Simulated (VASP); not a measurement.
# YMg5 (P-62m) in VASP: further runs

Runs on YMg5. Level: r2SCAN. Tasks: single point.

Everything below comes from runs of VASP 6.6.1. Logs are shortened: lines on timing, memory, paths and dates and some standing lists are left out, and cuts for length are marked.

### 1 The cell of the first run

Symmetry: P-62m, No. 189, hexagonal system. Conventional cell: a = 5.646 Å, b = 5.646 Å, c = 5.000 Å, α = 90.00°, β = 90.00°, γ = 120.00°. Within 4.4 Å of Y (site symmetry -62m) lie 18 Mg at 3.26 to 4.31 Å. Within 4.0 Å of Mg (site symmetry m2m) lie 10 Mg at 3.06 to 3.70 Å and 2 Y at 3.29 Å. Within 4.0 Å of Mg (site symmetry -6) lie 9 Mg at 3.06 to 3.26 Å and 3 Y at 3.26 Å.

### 2 Single point, r2SCAN (23.01 Å³/atom)

Contents of POSCAR:

```
YMg5
1.0
    5.6460922524      0.0000000000      0.0000000000
   -2.8230461262      4.8896593227      0.0000000000
    0.0000000000      0.0000000000      5.0004526417
Y Mg
1 5
Direct
    0.0000000000      0.0000000000      0.5000000000
    0.0000000000      0.6215031188      0.0000000000
    0.6215031188      0.0000000000      0.0000000000
    0.3784968812      0.3784968812      0.0000000000
    0.6666666667      0.3333333333      0.5000000000
    0.3333333333      0.6666666667      0.5000000000
```

Contents of INCAR.step1:

```
ALGO     = Normal         # electronic algorithm
EDIFF    = 1E-4           # SCF threshold, eV
ENCUT    = 520            # plane-wave cutoff, eV
GGA      = PE             # functional
ISMEAR   = 0              # smearing method
LASPH    = T              # aspherical terms in the spheres
LCHARG   = F              # write CHGCAR
LREAL    = F              # projectors in reciprocal space
LWAVE    = T              # write WAVECAR
NBANDS   = 20             # bands
NELM     = 100            # most SCF steps
PREC     = Accurate       # precision mode
SIGMA    = 0.1            # smearing width, eV
```

Contents of INCAR.step2:

```
ALGO     = Normal         # electronic algorithm
EDIFF    = 1E-6           # SCF threshold, eV
ENCUT    = 520            # plane-wave cutoff, eV
ISIF     = 2              # what is computed and relaxed
ISMEAR   = 0              # smearing method
ISTART   = 1            
LASPH    = T              # aspherical terms in the spheres
LCHARG   = F              # write CHGCAR
LMIXTAU  = T            
LREAL    = F              # projectors in reciprocal space
LWAVE    = F              # write WAVECAR
METAGGA  = R2SCAN         # meta-GGA
NBANDS   = 20             # bands
NELM     = 100            # most SCF steps
PREC     = Accurate       # precision mode
SIGMA    = 0.1            # smearing width, eV
```

Contents of KPOINTS:

```
k-points
0
Gamma
  9 9 8
```

Potentials or basis: VASP PAW PBE potentials, release 64 (Y_sv, Mg).

Launch:

```
cat potpaw_PBE.64/Y_sv/POTCAR potpaw_PBE.64/Mg/POTCAR > POTCAR
cp INCAR.step1 INCAR
mpirun -np 1 vasp_std > vasp.out
cp INCAR.step2 INCAR
mpirun -np 1 vasp_std > vasp.out
```

OUTCAR:

```text
EDIFF = 1E-6
   ENCUT = 520
   ISIF = 2
   ISMEAR = 0
   ISTART = 1
   LASPH = T
   LREAL = F
   METAGGA = R2SCAN
   NELM = 100
   PREC = Accurate

 ion  position               nearest neighbor table
   1  0.000  0.000  0.500-   5 3.26   6 3.26   5 3.26   6 3.26   5 3.26   6 3.26   3 3.29   3 3.29
                             2 3.29   4 3.29   4 3.29   2 3.29
   2  0.000  0.622  0.000-   6 3.06   6 3.06   5 3.06   5 3.06   4 3.06   4 3.06   3 3.06   3 3.06
                             1 3.29   1 3.29
   3  0.622  0.000  0.000-   5 3.06   5 3.06   6 3.06   6 3.06   2 3.06   4 3.06   4 3.06   2 3.06
                             1 3.29   1 3.29
   4  0.378  0.378  0.000-   5 3.06   5 3.06   6 3.06   6 3.06   2 3.06   2 3.06   3 3.06   3 3.06
                             1 3.29   1 3.29
   5  0.667  0.333  0.500-   3 3.06   3 3.06   2 3.06   2 3.06   4 3.06   4 3.06   6 3.26   1 3.26
                             6 3.26   1 3.26   1 3.26   6 3.26
   6  0.333  0.667  0.500-   2 3.06   2 3.06   3 3.06   3 3.06   4 3.06   4 3.06   1 3.26   5 3.26
                             5 3.26   1 3.26   1 3.26   5 3.26

  LATTYP: Found a hexagonal cell.
 ALAT       =     5.6460922524
 C/A-ratio  =     0.8856484128

  Lattice vectors:

 A1 = (   5.6460922524,   0.0000000000,   0.0000000000)
 A2 = (  -2.8230461262,   4.8896593227,   0.0000000000)
 A3 = (   0.0000000000,   0.0000000000,   5.0004526417)

Analysis of symmetry for initial positions (statically):
=====================================================================
 Subroutine PRICEL returns:
 Original cell was already a primitive cell.

 Routine SETGRP: Setting up the symmetry group for a
 hexagonal supercell.

 Subroutine GETGRP returns: Found 12 space group operations
 (whereof 12 operations were pure point group operations)
 out of a pool of 24 trial point group operations.

The static configuration has the point symmetry D_3h.

Analysis of symmetry for dynamics (positions and initial velocities):
=====================================================================
 Subroutine PRICEL returns:
 Original cell was already a primitive cell.

 Routine SETGRP: Setting up the symmetry group for a
 hexagonal supercell.

 Subroutine GETGRP returns: Found 12 space group operations
 (whereof 12 operations were pure point group operations)
 out of a pool of 24 trial point group operations.

The dynamic configuration has the point symmetry D_3h.

 Subroutine INISYM returns: Found 12 space group operations
 (whereof 12 operations are pure point group operations),
 and found     1 'primitive' translations

[... 101 lines left out ...]
   NELM   =    100;   NELMIN=  2; NELMDL=  0     # of ELM steps
   EDIFF  = 0.1E-05   stopping-criterion for ELM
   LREAL  =      F    real-space projection
   EDIFFG = 0.1E-04   stopping-criterion for IOM
   NSW    =      0    number of steps for IOM
   IBRION =     -1    ionic relax: 0-MD 1-quasi-New 2-CG
   NFREE  =      0    steps in history (QN), initial steepest desc. (CG)
   ISIF   =      2    stress and relaxation
   ISYM   =      2    0-nonsym 1-usesym 2-fastsym
   POTIM  = 0.5000    time-step for ionic-motion
   TEBEG  =    0.0;   TEEND  =   0.0 temperature during run
   PSTRESS=    0.0 pullay stress
   NELECT =      21.0000    total number of electrons
   NUPDOWN=      -1.0000    fix difference up-down
   EMIN   =  10.00;   EMAX   =-10.00  energy-range for DOS
   EFERMI =   0.00;   METHOD = LEGACY
   ISMEAR =     0;   SIGMA  =   0.10  broadening in eV -4-tet -1-fermi 0-gaus
   EFERMI_NEDOS =   21; number of points for ismear=-14 and -15
   IALGO  =     38    algorithm
   IMIX   =      4    mixing-type and parameters
     AMIX     =   0.40;   BMIX     =  1.00
     AMIX_MAG =   1.60;   BMIX_MAG =  1.00
  volume/ion in A,a.u.               =      23.01       155.27
  Fermi-wavevector in a.u.,A,eV,Ry     =   0.873915  1.651460 10.391148  0.763728
  Thomas-Fermi vector in A             =   1.993373
   LORBIT       =      0    0 simple, 1 ext, 2 COOP (PROOUT), +10 PAW based schemes
   METAGGA = R2SCAN    functional components
   LHFCALC =     F    Hartree Fock is set to
   AEXX    =    0.0000 exact exchange contribution
   IVDW    =     0    specifies the selected vdW correction
   LEPSILON=     F    determine dielectric tensor
   LRPA    =     F    only Hartree local field effects (RPA)
 non-spin polarized calculation
 Gauss-broadening in eV      SIGMA  =   0.10
  energy-cutoff  :      520.00
  volume of cell :      138.05
 maximum number of plane-waves:      3762
 NGX is ok and might be reduce to    42
   NGX = 21   NGY = 21   NGZ = 19

 number of electron      21.0000000 magnetization

 Free energy of the ion-electron system (eV)
  ---------------------------------------------------
  ext. energy  EPLUGINS =         0.00000000
  ---------------------------------------------------
  free energy    TOTEN  =       -41.12269495 eV

  energy without entropy =      -41.11329493  energy(sigma->0) =      -41.11799494

 E-fermi :   3.0192     XC(G=0):  -9.4962

 val. band max:        3.0021452769   @ k =   0.0000   0.0000   0.2500
 cond. band min:       3.0338831733   @ k =   0.3333   0.0000   0.5000
 fundamental gap:      0.0317378964
 Fermi energy:         3.0191577345

 k-point     1 :       0.0000    0.0000    0.0000
  band No.  band energies     occupation
      1     -41.5695      2.00000
      2     -20.9389      2.00000
      3     -20.9389      2.00000
      4     -20.8860      2.00000
      5      -4.1290      2.00000
      6       1.2381      2.00000
[... 541 lines left out ...]
     19       7.2755      0.00000
     20       7.2755      0.00000

 [... further k-points ...]
[... 5 lines left out ...]
  --------------------------------------------------------------------------------------
  -------------------------------------------------------------------------------------
  Total        2.1875655      2.1875655      2.1759077      0.0000000     -0.0000000     -0.0000000
  in kB       25.3884245     25.3884245     25.2531274      0.0000000     -0.0000000     -0.0000000
  external PRESSURE =      25.3433255 kB  Pullay stress =       0.0000000 kB

 VOLUME and BASIS-vectors are now :
 -----------------------------------------------------------------------------
  energy-cutoff  :      520.00
  volume of cell :      138.05
      direct lattice vectors                 reciprocal lattice vectors
     5.646092252  0.000000000  0.000000000     0.177113649  0.102256613  0.000000000
    -2.823046126  4.889659323  0.000000000     0.000000000  0.204513226  0.000000000
     0.000000000  0.000000000  5.000452642     0.000000000  0.000000000  0.199981896

 POSITION                                       TOTAL-FORCE (eV/Angst)
 -----------------------------------------------------------------------------------
      0.00000      0.00000      2.50023        -0.000000     -0.000000      0.000000
     -1.75453      3.03894      0.00000         0.006747     -0.011686      0.000000
      3.50906      0.00000      0.00000        -0.013494     -0.000000      0.000000
      1.06851      1.85072      0.00000         0.006747      0.011686      0.000000
      2.82305      1.62989      2.50023        -0.000000      0.000000      0.000000
     -0.00000      3.25977      2.50023        -0.000000     -0.000000      0.000000
 -----------------------------------------------------------------------------------
    total drift:                               -0.000001     -0.000001     -0.000000

  FREE ENERGIE OF THE ION-ELECTRON SYSTEM (eV)
  ---------------------------------------------------
  free  energy   TOTEN  =       -41.1226949460 eV

  energy  without entropy=      -41.1132949316  energy(sigma->0) =      -41.11799494
```

OUTCAR.step1:

```text
EDIFF = 1E-4
   ENCUT = 520
   GGA = PE
   ISMEAR = 0
[... 796 lines left out ...]
      3.50906      0.00000      0.00000         0.053369     -0.000000      0.000000
      1.06851      1.85072      0.00000        -0.026685     -0.046219     -0.000000
      2.82305      1.62989      2.50023        -0.000000     -0.000000     -0.000000
     -0.00000      3.25977      2.50023        -0.000000     -0.000000     -0.000000
 -----------------------------------------------------------------------------------
    total drift:                                0.000000      0.000000      0.000000

  FREE ENERGIE OF THE ION-ELECTRON SYSTEM (eV)
  ---------------------------------------------------
  free  energy   TOTEN  =       -14.0311815970 eV

  energy  without entropy=      -14.0200958329  energy(sigma->0) =      -14.02563871
```

OSZICAR.step1:

```text
N       E                     dE             d eps       ncg     rms          rms(c)
DAV:   1     0.554260499485E+02    0.55426E+02   -0.80908E+03  2400   0.828E+02
DAV:   2    -0.102096462478E+02   -0.65636E+02   -0.63697E+02  3056   0.172E+02
DAV:   3    -0.142430424399E+02   -0.40334E+01   -0.39739E+01  3812   0.278E+01
DAV:   4    -0.144129840521E+02   -0.16994E+00   -0.16937E+00  3336   0.489E+00
DAV:   5    -0.144163251445E+02   -0.33411E-02   -0.33401E-02  3436   0.642E-01    0.214E+01
DAV:   6    -0.140660828690E+02    0.35024E+00   -0.78488E-01  2840   0.338E+00    0.150E+01
DAV:   7    -0.140439156394E+02    0.22167E-01   -0.39312E-01  3340   0.257E+00    0.180E+00
DAV:   8    -0.140320757040E+02    0.11840E-01   -0.10252E-01  2804   0.135E+00    0.361E-01
DAV:   9    -0.140313894057E+02    0.68630E-03   -0.10711E-02  2800   0.422E-01    0.118E-01
DAV:  10    -0.140312254559E+02    0.16395E-03   -0.14899E-03  2912   0.159E-01    0.878E-02
DAV:  11    -0.140311815970E+02    0.43859E-04   -0.25755E-04  2496   0.820E-02
   1 F= -.14031182E+02 E0= -.14025639E+02  d E =-.110858E-01
```

It took 5.2 min on 1 thread of Intel Xeon 6975P-C (Granite Rapids), shared host; peak memory 0.41 GiB.

Results:

* Free energy: -41.1227 eV
* Pressure: 2.5 GPa
* Largest force: 0.013 eV/Å
* Band gap on the k mesh: zero (an odd number of electrons rules out a gap without spin polarisation)

Forces on the atoms (eV/Å):
```
Y    0.000  0.000  0.000
Mg   0.007 -0.012  0.000
Mg  -0.013  0.000  0.000
Mg   0.007  0.012  0.000
Mg   0.000  0.000  0.000
Mg   0.000  0.000  0.000
```

Caveat: the PAW data sets were made with another functional, which shifts forces and pressure a little.

### 3 Single point, r2SCAN (23.74 Å³/atom)

This run uses another cell than the first one, of 23.74 Å³/atom.

Contents of POSCAR:

```
YMg5
1.0
    5.7171758315      0.0000000000      0.0000000000
   -2.8585879158      4.9512195079      0.0000000000
    0.0000000000      0.0000000000      5.0325261551
Y Mg
1 5
Direct
    0.0000000000      0.0000000000      0.5000000000
    0.0000000000      0.6169805523      0.0000000000
    0.6169805523      0.0000000000      0.0000000000
    0.3830194477      0.3830194477      0.0000000000
    0.6666666667      0.3333333333      0.5000000000
    0.3333333333      0.6666666667      0.5000000000
```

Contents of INCAR.step1:

```
SYSTEM = YMg5
PREC = Accurate
ENCUT = 520
ISMEAR = 0
SIGMA = 0.1
LREAL = .False.
LASPH = .True.
NELM = 60
NBANDS = 20
GGA = PE
ALGO = Normal
EDIFF = 1E-4
LWAVE = .True.
LCHARG = .False.
```

Contents of INCAR.step2:

```
SYSTEM = YMg5
PREC = Accurate
ENCUT = 520
EDIFF = 1E-7
ISMEAR = 0
SIGMA = 0.1
LREAL = .False.
LASPH = .True.
NELM = 60
ALGO = Normal
ISIF = 2
LWAVE = .False.
LCHARG = .False.
METAGGA = R2SCAN
LMIXTAU = .True.
NBANDS = 20
ISTART = 1
```

Contents of KPOINTS:

```
Automatic mesh
0
Gamma
  9 9 8
  0 0 0
```

Potentials or basis: VASP PAW PBE potentials, release 64 (Y_sv, Mg).

Launch:

```
cat potpaw_PBE.64/Y_sv/POTCAR potpaw_PBE.64/Mg/POTCAR > POTCAR
cp INCAR.step1 INCAR
mpirun -np 1 vasp_std > vasp.out
cp INCAR.step2 INCAR
mpirun -np 1 vasp_std > vasp.out
```

Wall time 7.4 min (1 thread of Intel Xeon 6975P-C (Granite Rapids), shared host); peak memory 0.46 GiB.

The run converged. Its results:

* Free energy: -41.1732 eV
* Pressure: 1.1 GPa
* Band gap on the k mesh: zero (an odd number of electrons rules out a gap without spin polarisation)

Levels at points of the mesh, in eV from the Fermi level:
```
           k point  band 9  band 10  band 11  band 12  band 13  band 14
(0.00, 0.00, 0.00)   -1.32    -1.17    -0.11    -0.11     0.57     1.23
(0.00, 0.00, 0.50)   -0.49    -0.47    -0.47     1.04     1.04     1.19
```

Caveat: the PAW data sets were made with another functional, which shifts forces and pressure a little.

(Part 1 of 2 ends here.)

The gap in the log of VASP goes by the Fermi energy; the results here count the filled bands.